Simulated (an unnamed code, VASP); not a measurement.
# Ta6S (C2/c) in two plane-wave programs

One calculation is typed for both programs; each brings its own data sets. How far apart do they land? Of the first pair: The structure shown is the start of the unnamed-code relaxation below; VASP solves that cell, so the two are compared at the walk's first step.

Program: the unnamed code. Level of theory: plane waves, with VASP 6.6.1 beside it; PBEsol. Results are calculated unless marked as measured.

### Step 1. Set-up

It takes space group C2/c (No. 15, monoclinic). Conventional cell: a = 14.214 Å, b = 5.282 Å, c = 14.840 Å, α = 90.00°, β = 118.07°, γ = 90.00°. Ta has 1 S at 2.54 Å nearest. Nearest to Ta lie 2 S at 2.45 to 2.56 Å. Nearest to Ta lie 1 S at 2.50 Å. Ta has 2 S at 2.47 to 2.48 Å nearest. Nearest to Ta lie 1 S at 2.48 Å and 1 Ta at 2.72 Å. Nearest to Ta lie 2 Ta at 2.64 Å. Farther neighbours and most contacts between anions are not listed.

### Step 2. The unnamed code: relaxation, PBEsol

The unnamed code runs on its default PAW (the set named soft_2) files.

The two programs are compared at the cell with which this relaxation starts, whose forces are those of its first step.

The input, input.yaml:

```yaml
crystal:
  lattice:
    - [7.1067722, -2.6408869, 0.0]
    - [7.1067722, 2.6408869, 0.0]
    - [-6.9827281, 0.0, 13.0946352]
  atoms:
    - { symbol: Ta, position: [0.67994962, 0.99846121, 0.95402317] }
    - { symbol: Ta, position: [0.00153879, 0.32005038, 0.54597683] }
    - { symbol: Ta, position: [0.32005038, 0.00153879, 0.04597683] }
    - { symbol: Ta, position: [0.99846121, 0.67994962, 0.45402317] }
    - { symbol: Ta, position: [0.27443446, 0.59926367, 0.90557664] }
    - { symbol: Ta, position: [0.40073633, 0.72556554, 0.59442336] }
    - { symbol: Ta, position: [0.72556554, 0.40073633, 0.09442336] }
    - { symbol: Ta, position: [0.59926367, 0.27443446, 0.40557664] }
    - { symbol: Ta, position: [0.8892884, 0.18361708, 0.67428851] }
    - { symbol: Ta, position: [0.81638292, 0.1107116, 0.82571149] }
    - { symbol: Ta, position: [0.1107116, 0.81638292, 0.32571149] }
    - { symbol: Ta, position: [0.18361708, 0.8892884, 0.17428851] }
    - { symbol: Ta, position: [0.06386694, 0.35831434, 0.89677341] }
    - { symbol: Ta, position: [0.64168566, 0.93613306, 0.60322659] }
    - { symbol: Ta, position: [0.93613306, 0.64168566, 0.10322659] }
    - { symbol: Ta, position: [0.35831434, 0.06386694, 0.39677341] }
    - { symbol: Ta, position: [0.42576526, 0.78653563, 0.81734087] }
    - { symbol: Ta, position: [0.21346437, 0.57423474, 0.68265913] }
    - { symbol: Ta, position: [0.57423474, 0.21346437, 0.18265913] }
    - { symbol: Ta, position: [0.78653563, 0.42576526, 0.31734087] }
    - { symbol: Ta, position: [0.65477798, 0.84089533, 0.25180634] }
    - { symbol: Ta, position: [0.15910467, 0.34522202, 0.24819366] }
    - { symbol: Ta, position: [0.34522202, 0.15910467, 0.74819366] }
    - { symbol: Ta, position: [0.84089533, 0.65477798, 0.75180634] }
    - { symbol: S, position: [0.30490278, 0.47757285, 0.04355577] }
    - { symbol: S, position: [0.52242715, 0.69509722, 0.45644423] }
    - { symbol: S, position: [0.69509722, 0.52242715, 0.95644423] }
    - { symbol: S, position: [0.47757285, 0.30490278, 0.54355577] }
basis:
  ecutwfc: 420
  xc_grid: 2
hamiltonian:
  xc: pbesol
kpoints:
  mp_grid: { grid: [8, 8, 3] }
scf:
  occupations: { method: fermi_dirac, width: 0.05 }
  max_iter: 150
output:
  forces: true
  stress: true
relax:
  f_tol: 0.01
  max_steps: 60
  cell: {}
checkpoint:
  write: "../pbesol.run"
  compress: false
  write_wavefunctions: false
  write_every: 100000
```

Run with:

```console
$ dft run input.yaml --threads 4 --pin off --max-ram 5652MiB --backend cpu --events-out ev --progress --plain --runs-dir out
```

Numbers of over 12 decimals in the logs are rounded to 6 here.

Output:

```text
Engine: dft, aarch64-unknown-linux-gnu
Pseudopotentials: kind: paw
Pseudopotential: Ta, paw, valence charge 13, recommended cutoff 420 eV (normal), Ta.paw
Pseudopotential: S, paw, valence charge 6, recommended cutoff 420 eV (normal), S.paw
Functional definition: PBEsol
  exchange = pbesol_x
  correlation = pbesol_c
Crystal: 28 atoms, lattice volume = 491.525 Å³
Basis set: ecut = 420 eV, 9629 PW (Γ), exchange–correlation on 108×108×200 points (8 copies of the dense FFT grid, shifted against one another)
Bands: 202, of which v1, the nominal top of the filled ones, is band 168 counted from 1 (167 counted from 0)
Symmetry: 4 space group operations
Space group: C2/c (ITA 15), of the structure as read, at distance tolerance 7.9e-5 Å
k-points: 57 of 192
Non-local potential: Ta, projectors of the file, l = 0: 3, l = 1: 2, l = 2: 2, l = 3: 1
Non-local potential: S, projectors of the file, l = 0: 2, l = 1: 2, l = 2: 2
PAW form: soft (Blöchl's): semilocal exchange-correlation on the pseudo side does not see the compensation charge
PAW frozen core: Ta, regenerated for the run's functional, and the local potential with it (the file was generated under x = pbe(κ = 0.804, μ = 0.219515), c = pbe(β = 0.066725))
PAW frozen core: S, regenerated for the run's functional, and the local potential with it (the file was generated under x = pbe(κ = 0.804, μ = 0.219515), c = pbe(β = 0.066725))
PAW one-centre angular grid: Ta, 590 points (default); XC on 64 Gauss nodes
PAW one-centre angular grid: S, 110 points (default); XC on 64 Gauss nodes
Initial density: superposition of atomic densities (neutral atoms: chi_scale 0, normalization atom), corrected by the library's trained network
Initial wavefunctions: pseudopotential atomic-orbital guess
Functional: x = pbesol(κ = 0.804, μ = 0.123457), c = pbesol(β = 0.046)
SCF iter   1: F=—  HF=-238904.447677 eV  |F-HF|=—  |Δ(HF+E_count)|=         —  Δρ=7.59e-3  dr2=7.46e-1  ethr=1.77e-3  ⟨swp⟩=6.6  Hψ=45673  notcnv=0  defer=426
preconditioner: auto → Kerker (q_TF=auto, 2.561 Å⁻¹)  [metal: Δε(μ)=0.004 eV  Ē_g=5.316 eV  σ=0.050 eV  W_gap=0.02  n_scr=134 (ndim 8)  ℏωp=20.1 eV  f_vac=0.000  D(μ)=17.12/eV (n_scr^D=120)]
SCF iter   2: F=—  HF=-238904.360831 eV  |F-HF|=—  |Δ(HF+E_count)|=   8.68e-2  Δρ=3.40e-3  dr2=7.32e-2  ethr=2.22e-4  ⟨swp⟩=2.4  Hψ=13748  notcnv=0  defer=595
SCF iter   3: F=—  HF=-238904.348866 eV  |F-HF|=—  |Δ(HF+E_count)|=   1.20e-2  Δρ=1.47e-3  dr2=1.55e-2  ethr=2.18e-5  ⟨swp⟩=2.0  Hψ=13510  notcnv=0  defer=595
SCF iter   4: F=—  HF=-238904.345546 eV  |F-HF|=—  |Δ(HF+E_count)|=   3.32e-3  Δρ=3.01e-4  dr2=1.35e-3  ethr=4.62e-6  ⟨swp⟩=2.0  Hψ=14638  notcnv=0  defer=595
SCF iter   5: F=—  HF=-238904.345389 eV  |F-HF|=—  |Δ(HF+E_count)|=   1.57e-4  Δρ=1.17e-4  dr2=9.40e-5  ethr=4.00e-7  ⟨swp⟩=2.0  Hψ=13717  notcnv=0  defer=595
SCF iter   6: F=—  HF=-238904.345724 eV  |F-HF|=—  |Δ(HF+E_count)|=   3.35e-4  Δρ=3.26e-5  dr2=1.49e-5  ethr=2.80e-8  ⟨swp⟩=2.0  Hψ=15130  notcnv=0  defer=669
SCF iter   7: F=—  HF=-238904.345722 eV  |F-HF|=—  |Δ(HF+E_count)|=   2.14e-6  Δρ=1.16e-5  dr2=1.84e-6  ethr=4.44e-9  ⟨swp⟩=2.0  Hψ=14094  notcnv=0  defer=695
SCF iter   8: F=—  HF=-238904.345722 eV  |F-HF|=—  |Δ(HF+E_count)|=   2.92e-7  Δρ=3.81e-6  dr2=1.60e-7  ethr=5.46e-10  ⟨swp⟩=2.0  Hψ=14588  notcnv=0  defer=695
SCF iter   9: F=-238904.345722 eV  HF=-238904.345722 eV  |F-HF|=9.08e-9  |Δ(HF+E_count)|=   2.94e-8  Δρ=9.47e-7  dr2=1.17e-8  ethr=2.98e-11  ⟨swp⟩=4.0  Hψ=33387  notcnv=0
SCF 1 converged in 9 iterations: F = -238904.345722 eV  dr2 = 1.17e-8
  greatest PAW one-centre occupation: 1.000 electrons in one spin orbital (limit 2), on the Ta atom at site 23 (counted from 0), in its partial waves of l = 0
relax step   1: F+E_penalty+E_count = -238904.34572179 eV  Δ(F+E_penalty+E_count) = +0.000e0 eV  max|allowed force component| = 7.803e-2 eV/Å  Δτ_max = 0.0000 Å  P = -4.608 GPa  Ω = 491.525 Å³  (9 SCF iters, dr2 threshold 1.00e-7 eV, accepted)
[...]
relax step   5: F+E_penalty+E_count = -238904.51971923 eV  Δ(F+E_penalty+E_count) = -3.390e-4 eV  max|allowed force component| = 6.389e-3 eV/Å  Δτ_max = 0.0032 Å  P = +0.007 GPa  Ω = 480.326 Å³  energy of the carried Pulay correction = +3.740e-3 eV  (6 SCF iters, dr2 threshold 7.26e-8 eV, accepted)
[...]
relax step   6: F+E_penalty+E_count = -238904.51624590 eV  Δ(F+E_penalty+E_count) = +3.473e-3 eV  max|allowed force component| = 6.375e-3 eV/Å  Δτ_max = 0.0000 Å  P = -0.002 GPa  Ω = 480.326 Å³  stress off target by 1.36e-2 GPa  SCF on the basis re-selected at this cell (its energy is not comparable with the rows above)  (5 SCF iters)
basis re-selected at this cell: Δ(F+E_penalty+E_count) = +3.473e-3 eV, ΔP = -0.009 GPa vs the last step (what re-selecting the basis moved, of the pressure what is left beyond the Pulay correction that the steps carried, after the strain that the cell walked since its last selection, with what the two solves' SCF thresholds leave and, on support functions, any second-order correction that the steps lacked; it is no m [...]
SCF converged after 5 iterations
Free energy (F): -238904.516246 eV
Harris-Foulkes:  -238904.516246 eV  (|F-HF|=5.82e-11)
Internal energy: -238904.372426 eV  (E = F + TS)
E sigma→0 (E₀):  -238904.444336 eV
Entropy (-TS):   -0.143820 eV (-5.136 meV/atom)
Fermi energy:    18.438558 eV
--- Per-component energies (eV) ---
  E_band       = -2475.012941
  E_kinetic    = 9244.395991
  E_local      = -14126.067854  (includes V_loc(G=0)·N_el)
  E_nonlocal   = 524.456298
  E_hartree    = 4964.145019
  E_xc         = -5606.343964
  E_vxc        = -5259.770958  (∫ρ·V_xc dr)
  E_paw        = -200879.072587  (= ΣΔE_a)
  E_vpaw       = -2786.319326  (= ΣTr[D̂ρ^β])
  E_aug_tail   = 0.003400  (compensation charges beyond the density's cutoff)
  E_ewald      = -33031.264041
  E_core_change = 5.375313  (= ΣΔE_core)
  E_smearing   = -0.143820  (= −TS)
  E_closure    = -0.000000  (closes the sum)
  Σ components = -238904.516246   (vs F -238904.516246, Δ=0.00e0)
--- Forces (eV/Å), atoms counted from 1 ---
  atom   1  Ta    -0.00637530    -0.00245652     0.00636779
  atom   2  Ta     0.00637530    -0.00245652    -0.00636779
  atom   3  Ta     0.00637530     0.00245652    -0.00636779
  atom   4  Ta    -0.00637530     0.00245652     0.00636779
  atom   5  Ta    -0.00386694    -0.00035831     0.00021531
  atom   6  Ta     0.00386694    -0.00035831    -0.00021531
  atom   7  Ta     0.00386694     0.00035831    -0.00021531
  atom   8  Ta    -0.00386694     0.00035831     0.00021531
  atom   9  Ta     0.00057522    -0.00394311     0.00244350
  atom  10  Ta    -0.00057522    -0.00394311    -0.00244350
  atom  11  Ta    -0.00057522     0.00394311    -0.00244350
  atom  12  Ta     0.00057522     0.00394311     0.00244350
  atom  13  Ta     0.00259127    -0.00101446    -0.00101334
  atom  14  Ta    -0.00259127    -0.00101446     0.00101334
  atom  15  Ta    -0.00259127     0.00101446     0.00101334
  atom  16  Ta     0.00259127     0.00101446    -0.00101334
  atom  17  Ta     0.00127778     0.00448328    -0.00475121
  atom  18  Ta    -0.00127778     0.00448328     0.00475121
  atom  19  Ta    -0.00127778    -0.00448328     0.00475121
  atom  20  Ta     0.00127778    -0.00448328    -0.00475121
  atom  21  Ta     0.00014443     0.00104983    -0.00117212
  atom  22  Ta    -0.00014443     0.00104983     0.00117212
  atom  23  Ta    -0.00014443    -0.00104983     0.00117212
  atom  24  Ta     0.00014443    -0.00104983    -0.00117212
  atom  25  S     -0.00399418     0.00004693     0.00206417
  atom  26  S      0.00399418     0.00004693    -0.00206417
  atom  27  S      0.00399418    -0.00004693    -0.00206417
  atom  28  S     -0.00399418    -0.00004693     0.00206417
  max |Σ_I F_I| component: 1.73e-18 eV/Å
--- Stress (GPa, compression-positive) ---
        0.002697      -0.000000      -0.010660
       -0.000000      -0.011307      -0.000000
       -0.010660      -0.000000       0.003097
  P = ⅓ Tr σ = -0.0018 GPa (-0.018 kbar)
--- Relaxed structure (5 steps of the walk, 4 accepted, 1 SCFs on fresh bases) ---
  F+E_penalty+E_count = -238904.51624590 eV   max|allowed force component| = 6.375e-3 eV/Å   (the final SCF, on the basis selected at the relaxed cell)
  cell:  # Å, volume = 480.3258 Å³
    - [7.048300, -2.620559, -0.00740351]
    - [7.048300, 2.620559, -0.00740351]
    - [-6.938917, 2.0607647111887635e-17, 13.009811]
  atoms:
    - { symbol: Ta, position: [0.681957, 0.996795, 0.954775] }
    - { symbol: Ta, position: [0.00320506, 0.318043, 0.545225] }
    - { symbol: Ta, position: [0.318043, 0.00320506, 0.045225] }
    - { symbol: Ta, position: [0.996795, 0.681957, 0.454775] }
    - { symbol: Ta, position: [0.274317, 0.600501, 0.906097] }
    - { symbol: Ta, position: [0.399499, 0.725683, 0.593903] }
    - { symbol: Ta, position: [0.725683, 0.399499, 0.093903] }
    - { symbol: Ta, position: [0.600501, 0.274317, 0.406097] }
    - { symbol: Ta, position: [0.888724, 0.182030, 0.673714] }
    - { symbol: Ta, position: [0.817970, 0.111276, 0.826286] }
    - { symbol: Ta, position: [0.111276, 0.817970, 0.326286] }
    - { symbol: Ta, position: [0.182030, 0.888724, 0.173714] }
    - { symbol: Ta, position: [0.063269, 0.358378, 0.896887] }
    - { symbol: Ta, position: [0.641622, 0.936731, 0.603113] }
    - { symbol: Ta, position: [0.936731, 0.641622, 0.103113] }
    - { symbol: Ta, position: [0.358378, 0.063269, 0.396887] }
    - { symbol: Ta, position: [0.425829, 0.785450, 0.817517] }
    - { symbol: Ta, position: [0.214550, 0.574171, 0.682483] }
    - { symbol: Ta, position: [0.574171, 0.214550, 0.182483] }
    - { symbol: Ta, position: [0.785450, 0.425829, 0.317517] }
    - { symbol: Ta, position: [0.654604, 0.840861, 0.251657] }
    - { symbol: Ta, position: [0.159139, 0.345396, 0.248343] }
    - { symbol: Ta, position: [0.345396, 0.159139, 0.748343] }
    - { symbol: Ta, position: [0.840861, 0.654604, 0.751657] }
    - { symbol: S, position: [0.305191, 0.476313, 0.043022] }
    - { symbol: S, position: [0.523687, 0.694809, 0.456978] }
    - { symbol: S, position: [0.694809, 0.523687, 0.956978] }
    - { symbol: S, position: [0.476313, 0.305191, 0.543022] }
```

Wall time 22 min (4 threads of Arm Neoverse N1, shared host).

Reading the cycles: dr2 is the Hartree energy of the density residual (eV), the measure of convergence; HF is the Harris–Foulkes estimate of the energy, which meets the free energy F at convergence.

(Part 1 of 3 ends here.)

[Lines on the potential files, build, host, timing and source positions are cut from VASP's logs without a mark.]

[Logs are printed without paths, hosts, clocks, repeated set-up lines and the standing remarks that a program may print on its own settings, such as how far it seeks lower states.]

[Hosts, paths, dates, database ids (printed as entryN), source tags and the programs' standing remarks are cut or masked in the printed files.]

[VASP runs that did not converge can be left out without a line of their own.]
